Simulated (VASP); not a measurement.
Data:

Space group Pm-3m (No. 221); a = 3.829 Å, b = 3.829 Å, c = 3.829 Å, α = 90.00°, β = 90.00°, γ = 90.00°

| atom | site | symmetry | x | y | z |
|---|---|---|---|---|---|
| Cu | 3c | 4/mm.m | 0.0000 | 0.5000 | 0.5000 |
| Au | 1a | m-3m | 0.0000 | 0.0000 | 0.0000 |

These are RPBE GGA, VASP's PBE PAW potentials (set 64) (plane waves; VASP) values and carry that method's errors. Numerical set-up: 520 eV cut-off, 8×8×8 Γ-centred mesh, first-order Methfessel-Paxton smearing of 0.10 eV, potentials Cu Au.

### Question
Give the energy at these volumes per atom, relative to the lowest: 13.13, 13.55, 13.97, 14.39, 14.81 Å³.

### Answer
25.2, 6.6, 0.0, 3.3, 14.8 meV/atom. A third-order Birch-Murnaghan fit gives B0 = 123 GPa and B0′ = 5.3.

Measured: a 3.750 Å (computed value off by +2.1 %), as given by Niraj K. Nepal et al., Physical Review B (2019), arXiv:1905.09348. The calculation is for a static lattice, while the measured a holds thermal and zero-point effects, which are part of the difference.

The compound is Cu3Au in the L1_2 structure. It was relaxed first, which changed the volume by +6 %.
